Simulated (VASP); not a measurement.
# Ta3Re (Fm-3m) in VASP: a series of runs, part 2 of 2

VASP 6.6.1.

## 4. Single point, r2SCAN

This run uses another cell than the first one, of 16.63 Å³/atom.

POSCAR

```
Ta3Re
1.0
    0.0000000000      3.2157880433      3.2157880433
    3.2157880433      0.0000000000      3.2157880433
    3.2157880433      3.2157880433      0.0000000000
Ta Re
3 1
Direct
    0.2500000000      0.2500000000      0.2500000000
    0.7500000000      0.7500000000      0.7500000000
    0.5000000000      0.5000000000      0.5000000000
    0.0000000000      0.0000000000      0.0000000000
```

INCAR.step1

```
SYSTEM = Ta3Re
PREC = Accurate
ENCUT = 660
ISMEAR = -1
SIGMA = 0.1
LREAL = .False.
LASPH = .True.
NELM = 120
NBANDS = 28
GGA = PE
ALGO = Normal
EDIFF = 1E-5
LWAVE = .True.
LCHARG = .False.
GGA_COMPAT = .False.
```

INCAR.step2

```
SYSTEM = Ta3Re
PREC = Accurate
ENCUT = 660
EDIFF = 1E-6
ISMEAR = -1
SIGMA = 0.1
LREAL = .False.
LASPH = .True.
NELM = 120
ALGO = Normal
ISIF = 2
LWAVE = .False.
LCHARG = .False.
METAGGA = R2SCAN
LMIXTAU = .True.
NBANDS = 28
ISTART = 1
GGA_COMPAT = .False.
```

KPOINTS

```
regular mesh
0
Gamma
  6 6 6
  0 0 0
```

Potentials or basis: VASP PAW PBE potentials, release 64 (Ta_pv, Re).

The run is started by

```bash
$ cat potpaw_PBE.64/Ta_pv/POTCAR potpaw_PBE.64/Re/POTCAR > POTCAR
$ cp INCAR.step1 INCAR
$ mpirun -np 1 vasp_std > vasp.out
$ cp INCAR.step2 INCAR
$ mpirun -np 1 vasp_std > vasp.out
```

OUTCAR:

```text
SYSTEM = Ta3Re
   PREC = Accurate
   ENCUT = 660
   EDIFF = 1E-6
   ISMEAR = -1
   LREAL = .False.
   LASPH = .True.
   NELM = 120
   ISIF = 2
   METAGGA = R2SCAN
   ISTART = 1

 ion  position               nearest neighbor table
   1  0.250  0.250  0.250-   4 2.78   4 2.78   4 2.78   3 2.78   4 2.78   3 2.78   3 2.78   3 2.78
                             2 3.22   2 3.22   2 3.22   2 3.22   2 3.22   2 3.22
   2  0.750  0.750  0.750-   3 2.78   3 2.78   3 2.78   3 2.78   4 2.78   4 2.78   4 2.78   4 2.78
[... 691 lines left out ...]
  --------------------------------------------------------------------------------------
  -------------------------------------------------------------------------------------
  Total        2.0457685      2.0457685      2.0457685     -0.0000000      0.0000000      0.0000000
  in kB       49.2804689     49.2804689     49.2804689     -0.0000000      0.0000000      0.0000000
  external PRESSURE =      49.2804689 kB  Pullay stress =       0.0000000 kB

 VOLUME and BASIS-vectors are now :
 -----------------------------------------------------------------------------
  energy-cutoff  :      660.00
  volume of cell :       66.51
      direct lattice vectors                 reciprocal lattice vectors
     0.000000000  3.215788043  3.215788043    -0.155482884  0.155482884  0.155482884
     3.215788043  0.000000000  3.215788043     0.155482884 -0.155482884  0.155482884
     3.215788043  3.215788043  0.000000000     0.155482884  0.155482884 -0.155482884

 POSITION                                       TOTAL-FORCE (eV/Angst)
 -----------------------------------------------------------------------------------
      1.60789      1.60789      1.60789         0.000000      0.000000      0.000000
      4.82368      4.82368      4.82368        -0.000000     -0.000000     -0.000000
      3.21579      3.21579      3.21579         0.000000     -0.000000      0.000000
      0.00000      0.00000      0.00000         0.000000     -0.000000      0.000000
 -----------------------------------------------------------------------------------
    total drift:                               -0.000000     -0.000000      0.000000

  FREE ENERGIE OF THE ION-ELECTRON SYSTEM (eV)
  ---------------------------------------------------
  free  energy   TOTEN  =      -199.2381688763 eV

  energy  without entropy=     -199.1638829982  energy(sigma->0) =     -199.20102594
```

OUTCAR.step1:

```text
SYSTEM = Ta3Re
   PREC = Accurate
   ENCUT = 660
   ISMEAR = -1
   LREAL = .False.
   LASPH = .True.
[... 717 lines left out ...]
      4.82368      4.82368      4.82368         0.000000      0.000000      0.000000
      3.21579      3.21579      3.21579        -0.000000     -0.000000      0.000000
      0.00000      0.00000      0.00000        -0.000000     -0.000000      0.000000
 -----------------------------------------------------------------------------------
    total drift:                               -0.000000     -0.000000      0.000000

  FREE ENERGIE OF THE ION-ELECTRON SYSTEM (eV)
  ---------------------------------------------------
  free  energy   TOTEN  =       -48.7429376477 eV

  energy  without entropy=      -48.6664984991  energy(sigma->0) =      -48.70471807
```

OSZICAR.step1:

```text
N       E                     dE             d eps       ncg     rms          rms(c)
DAV:   1     0.372713055708E+03    0.37271E+03   -0.25070E+04  1404   0.187E+03
DAV:   2    -0.342789472602E+02   -0.40699E+03   -0.39680E+03  1408   0.607E+02
DAV:   3    -0.504645399816E+02   -0.16186E+02   -0.15403E+02  1496   0.106E+02
DAV:   4    -0.508482828249E+02   -0.38374E+00   -0.38083E+00  1424   0.109E+01
DAV:   5    -0.508576149321E+02   -0.93321E-02   -0.92787E-02  1356   0.138E+00    0.379E+01
DAV:   6    -0.493435861816E+02    0.15140E+01   -0.29132E+00  1512   0.282E+01    0.151E+01
DAV:   7    -0.490979093802E+02    0.24568E+00   -0.29990E+00  1496   0.201E+01    0.845E+00
DAV:   8    -0.487453105341E+02    0.35260E+00   -0.11300E+00  1632   0.174E+01    0.174E+00
DAV:   9    -0.487429076133E+02    0.24029E-02   -0.47811E-02  1320   0.147E+00    0.233E-01
DAV:  10    -0.487429022340E+02    0.53793E-05   -0.13881E-03  1600   0.431E-01    0.108E-01
DAV:  11    -0.487429334280E+02   -0.31194E-04   -0.85816E-05  1188   0.739E-02    0.576E-02
DAV:  12    -0.487429376477E+02   -0.42197E-05   -0.62182E-06   672   0.610E-02
   1 F= -.48742938E+02 E0= -.48704718E+02  d E =-.764391E-01
```

Wall time 2.7 min (1 thread of Intel Xeon Platinum 8375C at 2.90GHz (Ice Lake), shared host); peak memory 0.27 GiB.

Results:

| Item | Value |
| --- | --- |
| Free energy | -199.2382 eV |
| Pressure | 4.9 GPa |
| Band gap on the k mesh | zero (bands 20 and 21 overlap by 2.39 eV) |

Caveat: the cell stands under pressure; the PAW data sets were made with another functional, which shifts forces and pressure a little; spin-orbit coupling is left out, which moves the levels of the heavy elements.

## 5. Summary

```tsv
cell	gap on the mesh (eV)	pressure (GPa)
a = 4.485 Å, angles 60.0°, 4 atoms	none	17.3
a = 4.517 Å, angles 60.0°, 4 atoms	none	10.8
a = 4.548 Å, angles 60.0°, 4 atoms	none	4.9
```

Alike in all rows: task single point; level r2SCAN; potentials or basis VASP PAW PBE potentials, release 64 (Ta_pv, Re); no spin polarisation; k mesh 6 × 6 × 6; cutoff (eV) 660; smearing fermi-dirac 0.1 eV.

Caveats: the cell stands under pressure; the PAW data sets were made with another functional, which shifts forces and pressure a little; spin-orbit coupling is left out, which moves the levels of the heavy elements.

Total energies depend on the potentials used, so only differences within one code and one set of settings carry meaning.
